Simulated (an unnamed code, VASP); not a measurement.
# ZrSe2 in two plane-wave programs, part 2 of 2

One calculation is typed for both programs; each brings its own data sets. How far apart do they land? The cell is taken from a series of runs on this material, whose earlier steps may have relaxed, scaled, displaced or heated it; both programs get it as it stands.

VASP 6.6.1 and the unnamed code.

So far: The structure; VASP: zone-centre phonons, PBEsol.

## 3. The unnamed code: zone-centre phonons, PBEsol

Level of this step: the unnamed code beside VASP: Kohn-Sham DFT, plane waves, PBEsol (unnamed code).

The unnamed code runs on its default PAW (the set named soft_2) files.

The same cell, functional, mesh and smearing now go to the unnamed code.

File input.yaml:

```yaml
crystal:
  lattice:
    - [3.7292541186, 0.0, 0.0]
    - [-1.8646270593, 3.2296288039, 0.0]
    - [0.0, 0.0, 6.1370325105]
  atoms:
    - { symbol: Zr, position: [0.0, 0.0, 0.0] }
    - { symbol: Se, position: [0.6666666667, 0.3333333333, 0.7413279787] }
    - { symbol: Se, position: [0.3333333333, 0.6666666667, 0.2586720213] }
kpoints:
  mp_grid: { grid: [12, 12, 6] }
hamiltonian:
  xc: pbesol
scf:
  occupations: { method: gaussian, width: 0.01 }
output:
  eigenvalues: true
phonons:
  method: dfpt
basis:
  ecutwfc: 340
```

Launch:

```bash
dft run input.yaml --threads 8 --pin off --max-ram 14336MiB --backend cpu --events-out ev --progress --plain --runs-dir out
```

Numbers of over 12 decimals in the logs are rounded to 6 here.

The log of the run:

```text
Warning: basis.ecutwfc = 340 eV is below the records' recommended 420 eV, and the density's cutoff is lower with it unless basis.ecutrho_ratio is high enough to keep the records' density cutoff: compare with a run at a higher cutoff
Engine: dft, aarch64-unknown-linux-gnu
Pseudopotentials: kind: paw
Pseudopotential: Zr, paw, valence charge 12, recommended cutoff 420 eV (normal), Zr.paw
Pseudopotential: Se, paw, valence charge 16, recommended cutoff 420 eV (normal), Se.paw
Functional definition: PBEsol
  exchange = pbesol_x
  correlation = pbesol_c
Crystal: 3 atoms, lattice volume = 73.915 Å³
Basis set: ecut = 340 eV, 1099 PW (Γ), exchange–correlation on 48×48×80 points (8 copies of the dense FFT grid, shifted against one another)
Bands: 27, of which v1, the nominal top of the filled ones, is band 22 counted from 1 (21 counted from 0)
Symmetry: 12 space group operations
k-points: 242 of 864 (irreducible under 2 space group operations, time reversal used)
Non-local potential: Zr, projectors of the file, l = 0: 3, l = 1: 2, l = 2: 2, l = 3: 2
Non-local potential: Se, projectors of the file, l = 0: 2, l = 1: 2, l = 2: 3, l = 3: 1
PAW form: soft (Blöchl's): semilocal exchange-correlation on the pseudo side does not see the compensation charge
PAW frozen core: Zr, regenerated for the run's functional, and the local potential with it (the file was generated under x = pbe(κ = 0.804, μ = 0.219515), c = pbe(β = 0.066725))
PAW frozen core: Se, regenerated for the run's functional, and the local potential with it (the file was generated under x = pbe(κ = 0.804, μ = 0.219515), c = pbe(β = 0.066725))
PAW one-centre angular grid: Zr, 590 points (default); XC on 64 Gauss nodes
PAW one-centre angular grid: Se, 590 points (default); XC on 64 Gauss nodes
Initial density: superposition of atomic densities (neutral atoms: chi_scale 0, normalization atom), corrected by the library's trained network
Initial wavefunctions: pseudopotential atomic-orbital guess
Functional: x = pbesol(κ = 0.804, μ = 0.123457), c = pbesol(β = 0.046)
SCF iter   1: F=—  HF=-14981.077332 eV  |F-HF|=—  |Δ(HF+E_count)|=         —  Δρ=2.36e-3  dr2=4.56e-3  ethr=1.77e-3  ⟨swp⟩=6.3  Hψ=23993  notcnv=0
preconditioner: auto → Resta (q_TF=auto, 2.502 Å⁻¹)  ε∞=5.7  [insulator: Δε(μ)=0.071 eV  Ē_g=8.001 eV  σ=0.010 eV  W_gap=1.00  n_scr=22 (ndim 8)  ℏωp=17.3 eV  f_vac=0.041  D(μ)=0.00/eV (n_scr^D=0)  ε∞_Penn≈5.7]
SCF iter   2: F=—  HF=-14981.076034 eV  |F-HF|=—  |Δ(HF+E_count)|=   1.30e-3  Δρ=1.28e-3  dr2=1.03e-3  ethr=1.04e-5  ⟨swp⟩=2.1  Hψ=14491  notcnv=0  defer=240
SCF iter   3: F=—  HF=-14981.076097 eV  |F-HF|=—  |Δ(HF+E_count)|=   6.36e-5  Δρ=6.00e-4  dr2=2.78e-4  ethr=2.34e-6  ⟨swp⟩=2.3  Hψ=8532  notcnv=0  defer=240
SCF iter   4: F=—  HF=-14981.076154 eV  |F-HF|=—  |Δ(HF+E_count)|=   5.65e-5  Δρ=1.11e-4  dr2=1.98e-5  ethr=6.31e-7  ⟨swp⟩=2.0  Hψ=8484  notcnv=0  defer=240
SCF iter   5: F=—  HF=-14981.076159 eV  |F-HF|=—  |Δ(HF+E_count)|=   5.06e-6  Δρ=4.43e-5  dr2=1.53e-6  ethr=4.50e-8  ⟨swp⟩=2.0  Hψ=7746  notcnv=0  defer=240
SCF iter   6: F=—  HF=-14981.076162 eV  |F-HF|=—  |Δ(HF+E_count)|=   2.63e-6  Δρ=1.25e-5  dr2=1.58e-7  ethr=3.49e-9  ⟨swp⟩=2.2  Hψ=10773  notcnv=0  defer=240
SCF iter   7: F=—  HF=-14981.076162 eV  |F-HF|=—  |Δ(HF+E_count)|=   2.52e-7  Δρ=2.53e-6  dr2=7.92e-9  ethr=3.59e-10  ⟨swp⟩=2.0  Hψ=8230  notcnv=0  defer=240
SCF iter   8: F=—  HF=-14981.076162 eV  |F-HF|=—  |Δ(HF+E_count)|=   9.50e-9  Δρ=7.66e-7  dr2=8.20e-10  ethr=1.80e-11  ⟨swp⟩=2.5  Hψ=10148  notcnv=0  defer=240
SCF iter   9: F=—  HF=-14981.076162 eV  |F-HF|=—  |Δ(HF+E_count)|=  6.09e-10  Δρ=1.96e-7  dr2=3.44e-11  ethr=1.86e-12  ⟨swp⟩=2.1  Hψ=8547  notcnv=0  defer=240
SCF iter  10: F=-14981.076162 eV  HF=-14981.076162 eV  |F-HF|=3.64e-12  |Δ(HF+E_count)|=  1.64e-11  Δρ=3.21e-8  dr2=8.80e-13  ethr=1.00e-12  ⟨swp⟩=8.1  Hψ=29532  notcnv=0
SCF 1 converged in 10 iterations: F = -14981.076162 eV  dr2 = 8.80e-13
  greatest PAW one-centre occupation: 1.000 electrons in one spin orbital (limit 2), on the Se atom at site 2 (counted from 0), in its partial waves of l = 2
DFPT response loops at Γ: preconditioner auto → Resta (q_TF=auto, 2.502 Å⁻¹)  ε∞=26.0 (no band partly filled); β = 1.00, the filter's whole step (`scf.mixing.beta` (0.50) is not read by the response loops at its default; to damp them type it under 1.00, their step now; it binds the ground state too); Broyden in place of MSR1
SCF converged after 10 iterations
Free energy (F): -14981.076162 eV
Harris-Foulkes:  -14981.076162 eV  (|F-HF|=3.64e-12)
Internal energy: -14981.076162 eV  (E = F + TS)
E sigma→0 (E₀):  -14981.076162 eV
Fermi energy:    9.361469 eV
--- Per-component energies (eV) ---
  E_band       = -876.272740
  E_kinetic    = 570.976765
  E_local      = -5702.535836  (includes V_loc(G=0)·N_el)
  E_nonlocal   = -1105.735598
  E_hartree    = 2696.871873
  E_xc         = -368.308188
  E_vxc        = -388.023195  (∫ρ·V_xc dr)
  E_paw        = -6634.882907  (= ΣΔE_a)
  E_vpaw       = 355.299612  (= ΣTr[D̂ρ^β])
  E_aug_tail   = 0.001765  (compensation charges beyond the density's cutoff)
  E_ewald      = -4439.646656
  E_core_change = 2.182621  (= ΣΔE_core)
  E_smearing   = -0.000000  (= −TS)
  E_closure    = -0.000000  (closes the sum)
  Σ components = -14981.076162   (vs F -14981.076162, Δ=0.00e0)
--- Band table (eV; the first three rows and the last of 242) ---
  k-point 0: bands = [... 18 lower, 6.6386, 9.2883, 9.3173, 9.3173, 10.3332, 10.3332, 10.6314, 13.5160, ... 1 higher]
  k-point 1: bands = [... 18 lower, 6.6534, 8.6500, 9.2622, 9.2622, 10.3251, 10.3251, 10.8929, 13.6311, ... 1 higher]
  k-point 2: bands = [... 18 lower, 6.6840, 7.5770, 9.1552, 9.1552, 10.3083, 10.3083, 11.1015, 13.8706, ... 1 higher]
  k-point 241: bands = [... 18 lower, 6.6365, 6.6770, 7.1703, 7.5788, 10.8302, 10.9886, 12.1475, 13.4780, ... 1 higher]
--- Phonons (Γ-DFPT): 4 representative perturbations + reference, on 242 of 864 k-points (Σ response iterations 12) ---
  k mesh reduced under 2 symmetry operations, with k and −k counted as one. Each operation leaves every solved perturbation unchanged. A smaller set is not used because it would not reduce the number of displacements times k-points to solve
  ASR residual: 2.022e-5 → 0.000e0 eV/Å²; symmetrization residual: 1.111e-5 eV/Å²
  ASR residual per site (eV/Å²): 8.17e-6 2.02e-5 2.02e-5
  Γ frequencies (cm⁻¹): 0.00 0.00 0.00 107.12 107.12 144.17 144.17 189.93 246.77
  non-analytic LO–TO correction: not included (Born effective charges unavailable; polar crystals: no LO–TO splitting at Γ)
```

Run time: 20 s. Hardware: 8 threads of Arm Neoverse V2, shared host; peak memory 1.5 GiB.

Reading the cycles: dr2 is the Hartree energy of the density residual (eV), the measure of convergence; HF is the Harris–Foulkes estimate of the energy, which meets the free energy F at convergence.

## 4. Differences

Known differences besides the potentials themselves: the data sets hold 44 valence electrons in the unnamed code (on its default PAW (the set named soft_2) files) and 24 in VASP; the cutoff is 340 eV in the unnamed code and 500 eV in VASP; the unnamed code makes its cores anew for this functional, VASP keeps those of its PBE data sets; the unnamed code's log warns that its cutoff lies below the recommended one. Total energies have different zeros and are not compared.

The two programs side by side:

```tsv
quantity	unnamed code	VASP	difference
optical mode 1 to 2 (cm⁻¹)	107.1	109.6	-2.29 %
optical mode 3 to 4 (cm⁻¹)	144.2	144.6	-0.29 %
optical mode 5 (cm⁻¹)	189.9	190.4	-0.24 %
optical mode 6 (cm⁻¹)	246.8	247.6	-0.33 %
```

Modes are paired by rising frequency, not by their patterns, so a pair may set unlike modes beside each other; they are those without the splitting of longitudinal modes.

## 5. Summary of results

```
r.m.s. difference of the optical zone-centre modes, each program's sorted by frequency (zone-centre phonons, PBEsol) : 1.5 cm⁻¹
difference in optical mode 1 to 2 (zone-centre phonons, PBEsol)                                                      : -2.3 %
```

The r.m.s. difference of the optical zone-centre modes, each program's sorted by frequency is 1.5 cm⁻¹ (zone-centre phonons, PBEsol). The data sets hold unlike numbers of valence electrons (44 in the unnamed code and 24 in VASP), so part of the differences may come from the potentials. Among the rows given in per cent, the largest difference of the zone-centre phonons, PBEsol pair is in optical mode 1 to 2, -2.3 %. How closely two codes agree says nothing of how well the functional describes the real material.

[Lines on the potential files, build, host, timing and source positions are cut from VASP's logs without a mark.]

[Logs are printed without paths, hosts, clocks, repeated set-up lines and the standing remarks that a program may print on its own settings, such as how far it seeks lower states.]

[Hosts, paths, dates, database ids (printed as entryN), source tags and the programs' standing remarks are cut or masked in the printed files.]

[VASP runs that did not converge can be left out without a line of their own.]
